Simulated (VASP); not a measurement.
# Gap, carriers and strain in ZnS (F-43m), part 2 of 7

The runs below take ZnS at its given cell and follow the band edges through several levels. The start is a cell from a database of measured crystal structures.

VASP 6.6.1, plane waves and PAW; the level of theory is named at each step.

So far, least gap on mesh and path (eV): step 3 (bands on a dense mesh) 1.98.

The database entry behind the starting cell differs from later determinations by our own check (about 0.1 % short), so it need not match the best structure at ambient conditions.

## Step 4: Effective masses

Level of this step: PBEsol; plane waves and PAW (Zn, S) (VASP).

Masses follow from the curvature at each edge; two step lengths test the parabola and the numerical noise.

The input, INCAR:

```
SYSTEM = ZnS
PREC = Accurate
ENCUT = 400
EDIFF = 1E-08
NELM = 100
ISMEAR = 0
SIGMA = 0.02
LREAL = .FALSE.
ALGO = Normal
GGA = PS
NBANDS = 15
LORBIT = 11
LWAVE = .FALSE.
LCHARG = .FALSE.
KPAR = 4
```

The input, POSCAR:

```
ZnS
1.0
    0.0000000000      2.7020000000      2.7020000000
    2.7020000000      0.0000000000      2.7020000000
    2.7020000000      2.7020000000      0.0000000000
Zn S
1 1
Direct
    0.7500000000      0.7500000000      0.7500000000
    0.0000000000      0.0000000000      0.0000000000
```

The input, KPOINTS:

```
Automatic mesh
0
Gamma
10 10 10
0 0 0
```

The input, KPOINTS_OPT:

```
points round the band edges
26
Reciprocal
  0.0000000000   0.0000000000   0.0000000000 1
  0.0000000000   0.0000000000   0.0000000000 1
 -0.0000000000  -0.0034402932  -0.0034402932 1
  0.0000000000   0.0034402932   0.0034402932 1
 -0.0034402932   0.0000000000  -0.0034402932 1
  0.0034402932   0.0000000000   0.0034402932 1
 -0.0034402932  -0.0034402932   0.0000000000 1
  0.0034402932   0.0034402932   0.0000000000 1
 -0.0000000000  -0.0129010997  -0.0129010997 1
  0.0000000000   0.0129010997   0.0129010997 1
 -0.0129010997   0.0000000000  -0.0129010997 1
  0.0129010997   0.0000000000   0.0129010997 1
 -0.0129010997  -0.0129010997   0.0000000000 1
  0.0129010997   0.0129010997   0.0000000000 1
 -0.0000000000  -0.0034402932  -0.0034402932 1
  0.0000000000   0.0034402932   0.0034402932 1
 -0.0034402932   0.0000000000  -0.0034402932 1
  0.0034402932   0.0000000000   0.0034402932 1
 -0.0034402932  -0.0034402932   0.0000000000 1
  0.0034402932   0.0034402932   0.0000000000 1
 -0.0000000000  -0.0129010997  -0.0129010997 1
  0.0000000000   0.0129010997   0.0129010997 1
 -0.0129010997   0.0000000000  -0.0129010997 1
  0.0129010997   0.0000000000   0.0129010997 1
 -0.0129010997  -0.0129010997   0.0000000000 1
  0.0129010997   0.0129010997   0.0000000000 1
```

Potentials, in the order of the species: Zn and S (PBE family, release 64).

Command:

```console
> mpirun -np 4 vasp_std
```

Log:

```text
[... set-up lines as in an earlier step ...]
 entering main loop
       N       E                     dE             d eps       ncg     rms          rms(c)
[... 11 cycles as in an earlier step ...]
DAV:  12    -0.758086113338E+01   -0.26691E-06   -0.28166E-06  1690   0.189E-02    0.405E-03
DAV:  13    -0.758086111009E+01    0.23290E-07   -0.26783E-07  1550   0.414E-03    0.939E-04
DAV:  14    -0.758086110282E+01    0.72707E-08   -0.32484E-08  2138   0.392E-03
   1 F= -.75808611E+01 E0= -.75808611E+01  d E =-.127804E-33
 Start KPOINTS_OPT (optional k-point list driver)
k-point batch [1-26\26]
       N       E                     dE             ncg
DAV:   1     0.110998379231E+04   -0.20039E+03      780
DAV:   2    -0.956858530824E+03   -0.20668E+04      829
DAV:   3    -0.110314900291E+04   -0.14629E+03      927
DAV:   4    -0.110454070044E+04   -0.13917E+01      850
DAV:   5    -0.110455635363E+04   -0.15653E-01     1067
DAV:   6    -0.110455659749E+04   -0.24386E-03      934
DAV:   7    -0.110455660314E+04   -0.56518E-05     1053
DAV:   8    -0.110455660328E+04   -0.14287E-06      899
DAV:   9    -0.110455660328E+04   -0.34279E-08      831
```

Elapsed: 13 s, on 4 MPI ranks of Intel Xeon Platinum 8259CL at 2.50GHz (Skylake/Cascade Lake), shared host; peak memory 0.65 GiB.

OUTCAR, selected parts (step 4):

```text
The static configuration has the point symmetry T_d .

 Found     47 irreducible k-points:

   NELECT =      18.0000    total number of electrons

 E-fermi :   2.1787

 k-point     1 :       0.0000    0.0000    0.0000
  band No.  band energies     occupation
    ...
      5      -3.8554      2.00000
      6      -3.8554      2.00000
      7       2.0141      2.00000
      8       2.0141      2.00000
      9       2.0141      2.00000
     10       3.9898      0.00000
     11       8.3200      0.00000
     12       8.3200      0.00000
     13       8.3200      0.00000
     14      13.6535      0.00000
    ...

 k-point     2 :       0.1000    0.0000    0.0000
  band No.  band energies     occupation
    ...
      5      -3.8568      2.00000
      6      -3.8568      2.00000
      7       1.1985      2.00000
      8       1.9152      2.00000
      9       1.9152      2.00000
     10       4.6215      0.00000
     11       8.2213      0.00000
     12       8.4926      0.00000
     13       8.4926      0.00000
     14      13.2780      0.00000
    ...

  Total       -0.4986866     -0.4986866     -0.4986866     -0.0000000     -0.0000000     -0.0000000
  in kB      -20.2512697    -20.2512697    -20.2512697     -0.0000000     -0.0000000     -0.0000000
  external PRESSURE =     -20.2512697 kB  Pullay stress =       0.0000000 kB

 POSITION                                       TOTAL-FORCE (eV/Angst)
 -----------------------------------------------------------------------------------
      4.05300      4.05300      4.05300        -0.000000     -0.000000      0.000000
      0.00000      0.00000      0.00000         0.000000      0.000000     -0.000000
 -----------------------------------------------------------------------------------
    total drift:                                0.000001      0.000001      0.000001

  FREE ENERGIE OF THE ION-ELECTRON SYSTEM (eV)
  ---------------------------------------------------
  free  energy   TOTEN  =        -7.5808611028 eV

  energy  without entropy=       -7.5808611028  energy(sigma->0) =       -7.58086110

[... 9 parts as in an earlier step ...]

[... 5 further parts left out ...]
```

This step gave:

```
SCF cycles           : 14
bands                : 15
irreducible k-points : 47
Fermi energy         : 2.179 eV
pressure             : -2.025 GPa
```

Central differences; holes have negative curvature. Effective masses along the Cartesian axes:

```tsv
edge	band from the gap	direction	step (Å⁻¹)	mass (electron masses)
VBM	-1	x	0.008	-0.6824
VBM	-2	x	0.008	-0.6817
VBM	-3	x	0.008	-0.1751
VBM	-1	y	0.008	-0.6824
VBM	-2	y	0.008	-0.6817
VBM	-3	y	0.008	-0.1751
VBM	-1	z	0.008	-0.6824
VBM	-2	z	0.008	-0.6817
VBM	-3	z	0.008	-0.1751
VBM	-1	x	0.03	-0.6833
VBM	-2	x	0.03	-0.6832
VBM	-3	x	0.03	-0.1768
VBM	-1	y	0.03	-0.6833
VBM	-2	y	0.03	-0.6832
VBM	-3	y	0.03	-0.1768
VBM	-1	z	0.03	-0.6833
VBM	-2	z	0.03	-0.6832
VBM	-3	z	0.03	-0.1768
CBM	1	x	0.008	0.1612
CBM	1	y	0.008	0.1612
CBM	1	z	0.008	0.1612
CBM	1	x	0.03	0.1627
CBM	1	y	0.03	0.1627
CBM	1	z	0.03	0.1627
```

The run ends at a pressure of -2.03 GPa.

## Step 5: Bands with spin-orbit coupling

This step: PBEsol, spin-orbit coupling; plane waves and PAW (Zn, S) (VASP 6.6.1).

Spin-orbit coupling can split and shift the band edges, more so for heavy elements, so the bands are solved again with spinors.

The input, INCAR:

```
SYSTEM = ZnS
PREC = Accurate
ENCUT = 400
EDIFF = 1E-06
NELM = 100
ISMEAR = 0
SIGMA = 0.02
LREAL = .FALSE.
ALGO = Normal
GGA = PS
LNONCOLLINEAR = .TRUE.
MAGMOM = 0 0 0 0 0 0
NBANDS = 30
GGA_COMPAT = .FALSE.
LASPH = .TRUE.
LSORBIT = .TRUE.
LORBIT = 11
LWAVE = .FALSE.
LCHARG = .FALSE.
KPAR = 4
ISIF = 2
```

POSCAR is that of step 4.

KPOINTS is that of step 4.

The input, KPOINTS_OPT:

```
Line mode
16
Line-mode
Reciprocal
  0.00000000   0.00000000   0.00000000 GAMMA
  0.50000000   0.00000000   0.50000000 X

  0.50000000   0.00000000   0.50000000 X
  0.50000000   0.25000000   0.75000000 W

  0.50000000   0.25000000   0.75000000 W
  0.37500000   0.37500000   0.75000000 K

  0.37500000   0.37500000   0.75000000 K
  0.00000000   0.00000000   0.00000000 GAMMA

  0.00000000   0.00000000   0.00000000 GAMMA
  0.50000000   0.50000000   0.50000000 L

  0.50000000   0.50000000   0.50000000 L
  0.62500000   0.25000000   0.62500000 U

  0.62500000   0.25000000   0.62500000 U
  0.50000000   0.25000000   0.75000000 W

  0.50000000   0.25000000   0.75000000 W
  0.50000000   0.50000000   0.50000000 L

  0.50000000   0.50000000   0.50000000 L
  0.37500000   0.37500000   0.75000000 K

  0.62500000   0.25000000   0.62500000 U
  0.50000000   0.00000000   0.50000000 X
```

Command:

```console
> mpirun -np 4 vasp_ncl
```

Log:

```text
[... set-up lines as in an earlier step ...]
 entering main loop
       N       E                     dE             d eps       ncg     rms          rms(c)
DAV:   1     0.110057210412E+03    0.11006E+03   -0.69727E+03  4380   0.120E+03
DAV:   2     0.354362529765E+01   -0.10651E+03   -0.99864E+02  4444   0.291E+02
DAV:   3    -0.772096648952E+01   -0.11265E+02   -0.11106E+02  5146   0.935E+01
DAV:   4    -0.798820749099E+01   -0.26724E+00   -0.26680E+00  5074   0.148E+01
DAV:   5    -0.799155673177E+01   -0.33492E-02   -0.33490E-02  5244   0.163E+00    0.667E+00
DAV:   6    -0.759992304770E+01    0.39163E+00   -0.69452E-01  6506   0.345E+01    0.512E+00
DAV:   7    -0.759045725549E+01    0.94658E-02   -0.38980E-01  4986   0.539E+00    0.253E+00
DAV:   8    -0.758732283656E+01    0.31344E-02   -0.70474E-03  4850   0.777E-01    0.835E-01
DAV:   9    -0.758701979312E+01    0.30304E-03   -0.12473E-03  6172   0.613E-01    0.189E-01
DAV:  10    -0.758705606907E+01   -0.36276E-04   -0.14267E-04  4962   0.107E-01    0.932E-02
DAV:  11    -0.758710803249E+01   -0.51963E-04   -0.30112E-05  4818   0.360E-02    0.605E-02
DAV:  12    -0.758710849622E+01   -0.46372E-06   -0.36482E-06  5182   0.201E-02
   1 F= -.75871085E+01 E0= -.75871085E+01  d E =-.133071E-27  mag=     0.0000    -0.0000     0.0000
 Start KPOINTS_OPT (optional k-point list driver)
k-point batch [1-73\160]
       N       E                     dE             ncg
DAV:   1     0.402530373610E+04   -0.24085E+05     4380
DAV:   2    -0.372022392161E+04   -0.77455E+04     4420
DAV:   3    -0.451912263777E+04   -0.79890E+03     5184
DAV:   4    -0.453629930496E+04   -0.17177E+02     5126
DAV:   5    -0.453648715581E+04   -0.18785E+00     5244
DAV:   6    -0.453649059204E+04   -0.34362E-02     5228
DAV:   7    -0.453649067078E+04   -0.78745E-04     5354
DAV:   8    -0.453649067252E+04   -0.17410E-05     3856
DAV:   9    -0.453649067273E+04   -0.20588E-06     3234
[...]
k-point batch [147-160\160]
       N       E                     dE             ncg
DAV:   1     0.330410720999E+05   -0.75908E+04      840
DAV:   2     0.315652064390E+05   -0.14759E+04      848
DAV:   3     0.314210828628E+05   -0.14412E+03      998
DAV:   4     0.314183281453E+05   -0.27547E+01     1090
DAV:   5     0.314182971180E+05   -0.31027E-01     1024
DAV:   6     0.314182965001E+05   -0.61796E-03     1048
DAV:   7     0.314182964846E+05   -0.15417E-04     1026
DAV:   8     0.314182964843E+05   -0.35840E-06      848
```

It took 2 min on 4 MPI ranks; peak memory 1.4 GiB.

OUTCAR, selected parts (step 5):

```text
   k-points           NKPTS =     73   k-points in BZ     NKDIM =     73   number of bands    NBANDS=     30

   NELECT =      18.0000    total number of electrons

 E-fermi :   2.1799

 k-point     1 :       0.0000    0.0000    0.0000
  band No.  band energies     occupation
    ...
     14       1.9742      1.00000
     15       2.0336      1.00000
     16       2.0336      1.00000
     17       2.0336      1.00000
     18       2.0336      1.00000
     19       3.9896      0.00000
     20       3.9896      0.00000
     21       8.2177      0.00000
     22       8.2177      0.00000
     23       8.3705      0.00000
    ...

  Total       -0.5030939     -0.5030939     -0.5030939     -0.0000000      0.0000000      0.0000000
  in kB      -20.4302453    -20.4302453    -20.4302453     -0.0000000      0.0000000      0.0000000
  external PRESSURE =     -20.4302453 kB  Pullay stress =       0.0000000 kB

 POSITION                                       TOTAL-FORCE (eV/Angst)
 -----------------------------------------------------------------------------------
      4.05300      4.05300      4.05300        -0.000000     -0.000000     -0.000000
      0.00000      0.00000      0.00000         0.000000      0.000000      0.000000
 -----------------------------------------------------------------------------------
    total drift:                                0.000001      0.000001      0.000001

  FREE ENERGIE OF THE ION-ELECTRON SYSTEM (eV)
  ---------------------------------------------------
  free  energy   TOTEN  =        -7.5871084962 eV

  energy  without entropy=       -7.5871084962  energy(sigma->0) =       -7.58710850

 Spin-Orbit-Coupling matrix elements
 Ion:    1  E_soc:     -0.0084365
 Ion:    2  E_soc:     -0.0017885

 magnetization (x)
# of ion       s       p       d       tot
------------------------------------------
    1        0.000   0.000   0.000   0.000
    2       -0.000   0.000   0.000   0.000
--------------------------------------------------
tot         -0.000   0.000   0.000   0.000

 magnetization (y)
# of ion       s       p       d       tot
------------------------------------------
    1        0.000   0.000   0.000   0.000
    2        0.000   0.000   0.000   0.000
--------------------------------------------------
tot          0.000   0.000   0.000   0.000

 magnetization (z)
# of ion       s       p       d       tot
------------------------------------------
    1        0.000  -0.000   0.000   0.000
    2       -0.000   0.000   0.000   0.000
--------------------------------------------------
tot          0.000   0.000   0.000   0.000

[... 7 parts as in an earlier step ...]

[... 9 further parts left out ...]
```

LASPH is on here and off in scalar runs of this session, so a comparison with those holds both changes.

Numbers from this step:

| Property | Result |
| --- | --- |
| SCF cycles | 12 |
| bands | 30 |
| irreducible k-points | 73 |
| free energy (TOTEN) | -7.587 eV |
| Fermi energy | 2.180 eV |
| pressure | -2.043 GPa |
| least gap on mesh and path | 1.956 eV |
| least direct gap on mesh and path | 1.956 eV |

The spin moment in the PAW sphere vanishes on all atoms.

On-site spin-orbit energy by atom:

```tsv
atom	on-site spin-orbit energy (eV)
Zn1	-0.0084
S2	-0.0018
```

The electronic bands at the labelled points (eV, zero at the valence-band top; v1 is the highest filled band, c1 the lowest empty one):

```tsv
point	v4	v3	v2	v1	c1	c2	c3	c4
Γ	0.00	0.00	0.00	0.00	1.96	1.96	6.18	6.18
0.47 of the way	-1.17	-1.17	-1.15	-1.15	4.30	4.30	4.55	4.55
X	-2.28	-2.28	-2.26	-2.26	3.22	3.22	3.95	3.95
0.47 of the way	-2.54	-2.53	-2.50	-2.50	3.99	4.01	4.65	4.66
W	-2.84	-2.81	-2.79	-2.77	5.55	5.55	5.96	5.99
0.53 of the way	-3.11	-3.09	-2.21	-2.19	4.58	4.59	5.88	5.90
K	-3.19	-3.18	-1.86	-1.85	3.97	3.97	5.85	5.87
0.53 of the way	-1.58	-1.58	-0.46	-0.44	4.23	4.24	6.16	6.21
Γ	0.00	0.00	0.00	0.00	1.96	1.96	6.18	6.18
0.47 of the way	-0.47	-0.47	-0.44	-0.42	3.32	3.32	6.64	6.64
L	-0.92	-0.92	-0.88	-0.88	3.17	3.17	6.78	6.78
0.47 of the way	-2.09	-2.08	-1.24	-1.23	4.25	4.25	6.09	6.11
U	-3.19	-3.18	-1.86	-1.85	3.97	3.97	5.85	5.87
0.47 of the way	-3.11	-3.09	-2.21	-2.19	4.58	4.59	5.88	5.90
W	-2.84	-2.81	-2.79	-2.77	5.55	5.55	5.96	5.99
0.53 of the way	-2.29	-2.28	-1.44	-1.42	4.63	4.64	5.84	5.86
L	-0.92	-0.92	-0.88	-0.88	3.17	3.17	6.78	6.78
0.47 of the way	-2.09	-2.08	-1.24	-1.23	4.25	4.25	6.09	6.11
K	-3.19	-3.18	-1.86	-1.85	3.97	3.97	5.85	5.87
jump to U	-3.19	-3.18	-1.86	-1.85	3.97	3.97	5.85	5.87
0.47 of the way	-2.71	-2.69	-2.15	-2.14	3.57	3.57	4.55	4.55
X	-2.28	-2.28	-2.26	-2.26	3.22	3.22	3.95	3.95
```

Of the projections kept (Zn, S), the largest for each band there; the rest of the weight can lie on other orbitals:

```tsv
point	v4	v3	v2	v1	c1	c2	c3	c4
Γ	S 0.75	S 0.75	S 0.75	S 0.75	Zn 0.51	Zn 0.51	Zn 0.98	Zn 0.98
X	S 0.71	S 0.71	S 0.71	S 0.71	Zn 0.79	Zn 0.79	Zn 0.80	Zn 0.80
W	S 0.70	S 0.71	S 0.59	S 0.56	S 0.60	S 0.60	Zn 0.53	Zn 0.53
K	S 0.61	S 0.60	S 0.70	S 0.70	Zn 0.78	Zn 0.78	S 0.51	S 0.51
Γ	S 0.75	S 0.75	S 0.75	S 0.75	Zn 0.51	Zn 0.51	Zn 0.98	Zn 0.98
L	S 0.71	S 0.71	S 0.73	S 0.73	Zn 0.70	Zn 0.70	Zn 0.91	Zn 0.91
```

(Continued in part 3 of 7.)

[Lines on the potential files, build, host, timing and source positions are cut from VASP's logs without a mark.]

[Logs are printed without paths, hosts, clocks, repeated set-up lines and the standing remarks that a program may print on its own settings, such as how far it seeks lower states.]

[Hosts, paths, dates, database ids (printed as entryN), source tags and the programs' standing remarks are cut or masked in the printed files.]

[In band tables of VASP the shares of atoms and orbitals are scaled to a sum of 1 inside the atoms' spheres.]
